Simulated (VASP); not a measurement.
# Li3Au in VASP: further runs, part 2 of 3

VASP 6.6.1. The steps go on from the part before.

## (3) Single point, LDA

This run uses another cell than the first one, of 15.64 Å³/atom.

INCAR reads:

```
SYSTEM = Li3Au
PREC = Accurate
ENCUT = 750
EDIFF = 1E-6
ISMEAR = 0
SIGMA = 0.05
LREAL = .False.
LASPH = .True.
NELM = 120
ALGO = Normal
ISIF = 2
LWAVE = .False.
LCHARG = .True.
LELF = .True.
LVHAR = .True.
NBANDS = 18
GGA_COMPAT = .False.
```

KPOINTS reads:

```
Automatic mesh
0
Gamma
  10 10 10
  0 0 0
```

POSCAR reads:

```
Li3Au
1.0
    0.0000000000      3.1510000000      3.1510000000
    3.1510000000      0.0000000000      3.1510000000
    3.1510000000      3.1510000000      0.0000000000
Li Au
3 1
Direct
    0.2500000000      0.2500000000      0.2500000000
    0.7500000000      0.7500000000      0.7500000000
    0.5000000000      0.5000000000      0.5000000000
    0.0000000000      0.0000000000      0.0000000000
```

Potentials or basis: VASP PAW LDA potentials, release 64 (Li_sv, Au).

On the command line:

```
$ cat potpaw_LDA.64/Li_sv/POTCAR potpaw_LDA.64/Au/POTCAR > POTCAR
$ mpirun -np 1 vasp_std > vasp.out
```

OUTCAR:

```text
SYSTEM = Li3Au
   PREC = Accurate
   ENCUT = 750
   EDIFF = 1E-6
   ISMEAR = 0
   LREAL = .False.
   LASPH = .True.
   NELM = 120
   ISIF = 2

 ion  position               nearest neighbor table
   1  0.250  0.250  0.250-   4 2.73   4 2.73   4 2.73   4 2.73
   2  0.750  0.750  0.750-   4 2.73   4 2.73   4 2.73   4 2.73
   3  0.500  0.500  0.500-
   4  0.000  0.000  0.000-   2 2.73   2 2.73   2 2.73   1 2.73   2 2.73   1 2.73   1 2.73   1 2.73

  LATTYP: Found a face centered cubic cell.
 ALAT       =     6.3020000000

  Lattice vectors:

 A1 = (   0.0000000000,   3.1510000000,   3.1510000000)
 A2 = (   3.1510000000,   0.0000000000,   3.1510000000)
 A3 = (   3.1510000000,   3.1510000000,   0.0000000000)

Analysis of symmetry for initial positions (statically):
=====================================================================
 Subroutine PRICEL returns:
 Original cell was already a primitive cell.

 Routine SETGRP: Setting up the symmetry group for a
 face centered cubic supercell.

 Subroutine GETGRP returns: Found 48 space group operations
 (whereof 48 operations were pure point group operations)
 out of a pool of 48 trial point group operations.

The static configuration has the point symmetry O_h .

Analysis of symmetry for dynamics (positions and initial velocities):
=====================================================================
 Subroutine PRICEL returns:
 Original cell was already a primitive cell.

 Routine SETGRP: Setting up the symmetry group for a
 face centered cubic supercell.

 Subroutine GETGRP returns: Found 48 space group operations
 (whereof 48 operations were pure point group operations)
 out of a pool of 48 trial point group operations.

The dynamic configuration has the point symmetry O_h .

 Subroutine INISYM returns: Found 48 space group operations
 (whereof 48 operations are pure point group operations),
 and found     1 'primitive' translations

----------------------------------------------------------------------------------------

                                     Primitive cell

[... 117 lines left out ...]
  Thomas-Fermi vector in A             =   2.255972
   LORBIT       =      0    0 simple, 1 ext, 2 COOP (PROOUT), +10 PAW based schemes
   GGA     = CA    functional components
   LHFCALC =     F    Hartree Fock is set to
   AEXX    =    0.0000 exact exchange contribution
   IVDW    =     0    specifies the selected vdW correction
   LEPSILON=     F    determine dielectric tensor
   LRPA    =     F    only Hartree local field effects (RPA)
 non-spin polarized calculation
 Gauss-broadening in eV      SIGMA  =   0.05
  energy-cutoff  :      750.00
  volume of cell :       62.57
 maximum number of plane-waves:      2954
   NGX = 19   NGY = 19   NGZ = 19

 number of electron      19.9999995 magnetization

 Free energy of the ion-electron system (eV)
  ---------------------------------------------------
  ext. energy  EPLUGINS =         0.00000000
  ---------------------------------------------------
  free energy    TOTEN  =       -12.13971549 eV

  energy without entropy =      -12.13853940  energy(sigma->0) =      -12.13912745

 E-fermi :   3.4776     XC(G=0):  -9.3362

 val. band max:        3.4741787180   @ k =   0.5000   0.4000   0.0000
 cond. band min:       3.5479252452   @ k =  -0.3000   0.5000   0.2000
 fundamental gap:      0.0737465272
 Fermi energy:         3.4775880499

 k-point     1 :       0.0000    0.0000    0.0000
  band No.  band energies     occupation
      1     -41.9597      2.00000
      2     -41.3649      2.00000
      3     -41.3506      2.00000
      4      -2.4257      2.00000
      5      -0.9784      2.00000
      6      -0.9784      2.00000
[... 481 lines left out ...]
      5      -0.9506      2.00000
      6      -0.7179      2.00000
[... 10 lines left out ...]
     17      14.2939      0.00000
     18      15.1297      0.00000

 [... further k-points ...]

------------------------ aborting loop because EDIFF is reached ----------------------------------------

  FORCE on cell =-STRESS in cart. coord.  units (eV):
  Direction    XX          YY          ZZ          XY          YZ          ZX
  --------------------------------------------------------------------------------------
  -------------------------------------------------------------------------------------
  Total       -1.3392638     -1.3392638     -1.3392638      0.0000000      0.0000000     -0.0000000
  in kB      -34.2926867    -34.2926867    -34.2926867      0.0000000      0.0000000     -0.0000000
  external PRESSURE =     -34.2926867 kB  Pullay stress =       0.0000000 kB

 VOLUME and BASIS-vectors are now :
 -----------------------------------------------------------------------------
  energy-cutoff  :      750.00
  volume of cell :       62.57
      direct lattice vectors                 reciprocal lattice vectors
     0.000000000  3.151000000  3.151000000    -0.158679784  0.158679784  0.158679784
     3.151000000  0.000000000  3.151000000     0.158679784 -0.158679784  0.158679784
     3.151000000  3.151000000  0.000000000     0.158679784  0.158679784 -0.158679784

 POSITION                                       TOTAL-FORCE (eV/Angst)
 -----------------------------------------------------------------------------------
      1.57550      1.57550      1.57550         0.000000     -0.000000      0.000000
      4.72650      4.72650      4.72650        -0.000000     -0.000000     -0.000000
      3.15100      3.15100      3.15100         0.000000      0.000000      0.000000
      0.00000      0.00000      0.00000         0.000000      0.000000      0.000000
 -----------------------------------------------------------------------------------
    total drift:                               -0.000000      0.000000      0.000000

  FREE ENERGIE OF THE ION-ELECTRON SYSTEM (eV)
  ---------------------------------------------------
  free  energy   TOTEN  =       -12.1397154923 eV

  energy  without entropy=      -12.1385394028  energy(sigma->0) =      -12.13912745
```

OSZICAR:

```text
N       E                     dE             d eps       ncg     rms          rms(c)
DAV:   1     0.125104640463E+03    0.12510E+03   -0.11155E+04  1692   0.146E+03
DAV:   2     0.100623489948E-02   -0.12510E+03   -0.11726E+03  1810   0.310E+02
DAV:   3    -0.128129043029E+02   -0.12814E+02   -0.12670E+02  3162   0.591E+01
DAV:   4    -0.131521255021E+02   -0.33922E+00   -0.33531E+00  2142   0.138E+01
DAV:   5    -0.131638249029E+02   -0.11699E-01   -0.11697E-01  2504   0.194E+00    0.634E+00
DAV:   6    -0.122128031779E+02    0.95102E+00   -0.40494E+00  1794   0.143E+01    0.225E+00
DAV:   7    -0.121545854878E+02    0.58218E-01   -0.20904E-01  1842   0.337E+00    0.565E-01
DAV:   8    -0.121419868268E+02    0.12599E-01   -0.99049E-03  2300   0.632E-01    0.246E-01
DAV:   9    -0.121396947022E+02    0.22921E-02   -0.52617E-03  2636   0.442E-01    0.857E-02
DAV:  10    -0.121397217304E+02   -0.27028E-04   -0.21339E-04  2076   0.113E-01    0.185E-02
DAV:  11    -0.121397154820E+02    0.62484E-05   -0.26216E-05  2252   0.419E-02    0.368E-03
DAV:  12    -0.121397154923E+02   -0.10278E-07   -0.71343E-07  1380   0.707E-03
   1 F= -.12139715E+02 E0= -.12139127E+02  d E =-.117609E-02
```

Wall time 31 s (1 thread of Intel Xeon 6975P-C (Granite Rapids), shared host); peak memory 0.25 GiB.

Results:

| Item | Value |
| --- | --- |
| Free energy | -12.1397 eV |
| Pressure | -3.4 GPa |
| Band gap on the k mesh | zero (bands 10 and 11 overlap by 4.62 eV) |

Levels at points of the mesh, in eV from the Fermi level:
| k point | band 6 | band 7 | band 8 | band 9 | band 10 | band 11 | band 12 | band 13 | band 14 | band 15 |
| --- | --- | --- | --- | --- | --- | --- | --- | --- | --- | --- |
| (0.00, 0.00, 0.00) | -4.46 | -4.46 | -4.09 | -4.09 | 3.99 | 3.99 | 3.99 | 5.82 | 5.82 | 5.82 |
| (0.50, 0.00, 0.00) | -4.42 | -3.99 | -3.99 | -3.58 | -2.02 | 3.00 | 3.00 | 4.48 | 4.48 | 6.68 |
| (0.50, 0.50, 0.00) | -3.99 | -3.99 | -3.94 | -3.12 | -1.30 | 0.07 | 0.07 | 3.88 | 6.33 | 10.73 |

Caveat: the cell stands under tension; spin-orbit coupling is left out, which moves the levels of the heavy elements.

## (4) Single point, LDA

This run uses another cell than the first one, of 15.64 Å³/atom.

INCAR reads:

```
SYSTEM = Li3Au
PREC     = Accurate       ! precision mode
ENCUT    = 750            ! plane-wave cutoff, eV
EDIFF    = 1E-6           ! SCF threshold, eV
ISMEAR   = 0              ! smearing method
SIGMA    = 0.05           ! smearing width, eV
LREAL    = .False.        ! projectors in reciprocal space
LASPH    = .True.         ! aspherical terms in the spheres
NELM     = 120            ! most SCF steps
ALGO     = Normal         ! electronic algorithm
ISIF     = 2              ! what is computed and relaxed
LWAVE    = .False.        ! write WAVECAR
LCHARG   = .False.        ! write CHGCAR
GGA      = CA             ! functional
NBANDS   = 18             ! bands
GGA_COMPAT= .False.
```

KPOINTS is that of step 3.

POSCAR is that of step 3.

Potentials or basis: VASP PAW LDA potentials, release 64 (Li_sv, Au).

On the command line:

```
$ cat potpaw_LDA.64/Li_sv/POTCAR potpaw_LDA.64/Au/POTCAR > POTCAR
$ mpirun -np 1 vasp_std > vasp.out
```

OUTCAR:

```text
SYSTEM = Li3Au
   PREC = Accurate
   ENCUT = 750
   EDIFF = 1E-6
   ISMEAR = 0
   LREAL = .False.
   LASPH = .True.
   NELM = 120
   ISIF = 2
   GGA = CA

 ion  position               nearest neighbor table
   1  0.250  0.250  0.250-   4 2.73   4 2.73   4 2.73   4 2.73
   2  0.750  0.750  0.750-   4 2.73   4 2.73   4 2.73   4 2.73
   3  0.500  0.500  0.500-
   4  0.000  0.000  0.000-   2 2.73   2 2.73   2 2.73   1 2.73   2 2.73   1 2.73   1 2.73   1 2.73

  LATTYP: Found a face centered cubic cell.
 ALAT       =     6.3020000000

  Lattice vectors:

 A1 = (   0.0000000000,   3.1510000000,   3.1510000000)
 A2 = (   3.1510000000,   0.0000000000,   3.1510000000)
 A3 = (   3.1510000000,   3.1510000000,   0.0000000000)

Analysis of symmetry for initial positions (statically):
=====================================================================
 Subroutine PRICEL returns:
 Original cell was already a primitive cell.

 Routine SETGRP: Setting up the symmetry group for a
 face centered cubic supercell.

 Subroutine GETGRP returns: Found 48 space group operations
 (whereof 48 operations were pure point group operations)
 out of a pool of 48 trial point group operations.

The static configuration has the point symmetry O_h .

Analysis of symmetry for dynamics (positions and initial velocities):
=====================================================================
 Subroutine PRICEL returns:
 Original cell was already a primitive cell.

 Routine SETGRP: Setting up the symmetry group for a
 face centered cubic supercell.

 Subroutine GETGRP returns: Found 48 space group operations
 (whereof 48 operations were pure point group operations)
 out of a pool of 48 trial point group operations.

The dynamic configuration has the point symmetry O_h .

 Subroutine INISYM returns: Found 48 space group operations
 (whereof 48 operations are pure point group operations),
 and found     1 'primitive' translations

----------------------------------------------------------------------------------------

                                     Primitive cell

  volume of cell :      62.5713

  direct lattice vectors                    reciprocal lattice vectors
     0.000000000  3.151000000  3.151000000    -0.158679784  0.158679784  0.158679784
     3.151000000  0.000000000  3.151000000     0.158679784 -0.158679784  0.158679784
     3.151000000  3.151000000  0.000000000     0.158679784  0.158679784 -0.158679784

  length of vectors
     4.456186935  4.456186935  4.456186935     0.274841448  0.274841448  0.274841448

  position of ions in fractional coordinates (direct lattice)
     0.250000000  0.250000000  0.250000000
     0.750000000  0.750000000  0.750000000
     0.500000000  0.500000000  0.500000000
     0.000000000  0.000000000  0.000000000

  ion indices of the primitive-cell ions
   primitive index   ion index
                 1           1
                 2           2
                 3           3
                 4           4

----------------------------------------------------------------------------------------

 KPOINTS: Automatic mesh

Automatic generation of k-mesh.
 Grid dimensions read from file:
 generate k-points for:   10   10   10

 Generating k-lattice:

  Cartesian coordinates                     Fractional coordinates (reciprocal lattice)
    -0.015867978  0.015867978  0.015867978     0.100000000  0.000000000  0.000000000
     0.015867978 -0.015867978  0.015867978     0.000000000  0.100000000  0.000000000
     0.015867978  0.015867978 -0.015867978     0.000000000  0.000000000  0.100000000

  Length of vectors
     0.027484145  0.027484145  0.027484145

  Shift w.r.t. Gamma in fractional coordinates (k-lattice)
     0.000000000  0.000000000  0.000000000

 Subroutine IBZKPT returns following result:
 ===========================================

 Found     47 irreducible k-points:

 Following reciprocal coordinates:
            Coordinates               Weight
  0.000000  0.000000  0.000000      1.000000
  0.100000  0.000000  0.000000      8.000000
  0.200000  0.000000  0.000000      8.000000
  0.300000  0.000000  0.000000      8.000000
  0.400000  0.000000  0.000000      8.000000
  0.500000  0.000000  0.000000      4.000000
[... 16 lines left out ...]
  0.300000  0.300000  0.000000      6.000000
  0.400000  0.300000  0.000000     24.000000
 [... further k-points ...]
   k-points           NKPTS =     47   k-points in BZ     NKDIM =     47   number of bands    NBANDS=     18
   number of dos      NEDOS =    301   number of ions     NIONS =      4
   total plane-waves  NPLWV =  64000
   dimension x,y,z NGX =    40 NGY =   40 NGZ =   40
   dimension x,y,z NGXF=    80 NGYF=   80 NGZF=   80
   ions per type =               3   1
   NGX,Y,Z   is equivalent  to a cutoff of  14.92, 14.92, 14.92 a.u.
   NGXF,Y,Z  is equivalent  to a cutoff of  29.85, 29.85, 29.85 a.u.
 SYSTEM =  Li3Au
   PREC   = accura    normal or accurate (medium, high low for compatibility)
   ISTART =      0    job   : 0-new  1-cont  2-samecut
   ICHARG =      2    charge: 1-file 2-atom 10-const
   ISPIN  =      1    spin polarized calculation?
   LNONCOLLINEAR =      F non collinear calculations
   LSORBIT =      F    spin-orbit coupling
   LASPH  =      T    aspherical Exc in radial PAW
   ENCUT  =  750.0 eV  55.12 Ry    7.42 a.u.   9.95  9.95  9.95*2*pi/ulx,y,z
   NELM   =    120;   NELMIN=  2; NELMDL= -5     # of ELM steps
   EDIFF  = 0.1E-05   stopping-criterion for ELM
   LREAL  =      F    real-space projection
   EDIFFG = 0.1E-04   stopping-criterion for IOM
   NSW    =      0    number of steps for IOM
   IBRION =     -1    ionic relax: 0-MD 1-quasi-New 2-CG
   NFREE  =      0    steps in history (QN), initial steepest desc. (CG)
   ISIF   =      2    stress and relaxation
   ISYM   =      2    0-nonsym 1-usesym 2-fastsym
   POTIM  = 0.5000    time-step for ionic-motion
   TEBEG  =    0.0;   TEEND  =   0.0 temperature during run
   PSTRESS=    0.0 pullay stress
   NELECT =      20.0000    total number of electrons
   NUPDOWN=      -1.0000    fix difference up-down
   EMIN   =  10.00;   EMAX   =-10.00  energy-range for DOS
   EFERMI =   0.00;   METHOD = LEGACY
   ISMEAR =     0;   SIGMA  =   0.05  broadening in eV -4-tet -1-fermi 0-gaus
   EFERMI_NEDOS =   21; number of points for ismear=-14 and -15
   IALGO  =     38    algorithm
   IMIX   =      4    mixing-type and parameters
     AMIX     =   0.40;   BMIX     =  1.00
     AMIX_MAG =   1.60;   BMIX_MAG =  1.00
  volume/ion in A,a.u.               =      15.64       105.56
  Fermi-wavevector in a.u.,A,eV,Ry     =   1.119334  2.115235 17.046862  1.252909
  Thomas-Fermi vector in A             =   2.255972
   LORBIT       =      0    0 simple, 1 ext, 2 COOP (PROOUT), +10 PAW based schemes
   GGA     = CA    functional components
   LHFCALC =     F    Hartree Fock is set to
   AEXX    =    0.0000 exact exchange contribution
   IVDW    =     0    specifies the selected vdW correction
   LEPSILON=     F    determine dielectric tensor
   LRPA    =     F    only Hartree local field effects (RPA)
 non-spin polarized calculation
 Gauss-broadening in eV      SIGMA  =   0.05
  energy-cutoff  :      750.00
  volume of cell :       62.57
 maximum number of plane-waves:      2954
   NGX = 19   NGY = 19   NGZ = 19

 number of electron      19.9999995 magnetization

 Free energy of the ion-electron system (eV)
  ---------------------------------------------------
  ext. energy  EPLUGINS =         0.00000000
  ---------------------------------------------------
  free energy    TOTEN  =       -12.13971549 eV

  energy without entropy =      -12.13853940  energy(sigma->0) =      -12.13912745

 E-fermi :   3.4776     XC(G=0):  -9.3362

 val. band max:        3.4741787180   @ k =   0.5000   0.4000   0.0000
 cond. band min:       3.5479252452   @ k =  -0.3000   0.5000   0.2000
 fundamental gap:      0.0737465272
 Fermi energy:         3.4775880499

 k-point     1 :       0.0000    0.0000    0.0000
  band No.  band energies     occupation
      1     -41.9597      2.00000
      2     -41.3649      2.00000
      3     -41.3506      2.00000
      4      -2.4257      2.00000
      5      -0.9784      2.00000
      6      -0.9784      2.00000
[... 481 lines left out ...]
      5      -0.9506      2.00000
      6      -0.7179      2.00000
[... 10 lines left out ...]
     17      14.2939      0.00000
     18      15.1297      0.00000

 [... further k-points ...]

------------------------ aborting loop because EDIFF is reached ----------------------------------------

  FORCE on cell =-STRESS in cart. coord.  units (eV):
  Direction    XX          YY          ZZ          XY          YZ          ZX
  --------------------------------------------------------------------------------------
  -------------------------------------------------------------------------------------
  Total       -1.3392638     -1.3392638     -1.3392638      0.0000000      0.0000000     -0.0000000
  in kB      -34.2926867    -34.2926867    -34.2926867      0.0000000      0.0000000     -0.0000000
  external PRESSURE =     -34.2926867 kB  Pullay stress =       0.0000000 kB

 VOLUME and BASIS-vectors are now :
 -----------------------------------------------------------------------------
  energy-cutoff  :      750.00
  volume of cell :       62.57
      direct lattice vectors                 reciprocal lattice vectors
     0.000000000  3.151000000  3.151000000    -0.158679784  0.158679784  0.158679784
     3.151000000  0.000000000  3.151000000     0.158679784 -0.158679784  0.158679784
     3.151000000  3.151000000  0.000000000     0.158679784  0.158679784 -0.158679784

 POSITION                                       TOTAL-FORCE (eV/Angst)
 -----------------------------------------------------------------------------------
      1.57550      1.57550      1.57550         0.000000     -0.000000      0.000000
      4.72650      4.72650      4.72650        -0.000000     -0.000000     -0.000000
      3.15100      3.15100      3.15100         0.000000      0.000000      0.000000
      0.00000      0.00000      0.00000         0.000000      0.000000      0.000000
 -----------------------------------------------------------------------------------
    total drift:                               -0.000000      0.000000      0.000000

  FREE ENERGIE OF THE ION-ELECTRON SYSTEM (eV)
  ---------------------------------------------------
  free  energy   TOTEN  =       -12.1397154923 eV

  energy  without entropy=      -12.1385394028  energy(sigma->0) =      -12.13912745
```

It took 35 s on 1 thread of Intel Xeon 6975P-C (Granite Rapids), shared host; peak memory 0.25 GiB.

Results:

| Property | Result |
| --- | --- |
| Free energy | -12.1397 eV |
| Pressure | -3.4 GPa |
| Band gap on the k mesh | zero (bands 10 and 11 overlap by 4.62 eV) |

Levels at points of the mesh, in eV from the Fermi level:
| k point | band 7 | band 8 | band 9 | band 10 | band 11 | band 12 | band 13 | band 14 |
| --- | --- | --- | --- | --- | --- | --- | --- | --- |
| (0.00, 0.00, 0.00) | -4.46 | -4.09 | -4.09 | 3.99 | 3.99 | 3.99 | 5.82 | 5.82 |
| (0.50, 0.00, 0.00) | -3.99 | -3.99 | -3.58 | -2.02 | 3.00 | 3.00 | 4.48 | 4.48 |
| (0.50, 0.50, 0.00) | -3.99 | -3.94 | -3.12 | -1.30 | 0.07 | 0.07 | 3.88 | 6.33 |

Caveat: the cell stands under tension; spin-orbit coupling is left out, which moves the levels of the heavy elements.

(Part 2 of 3 ends here.)
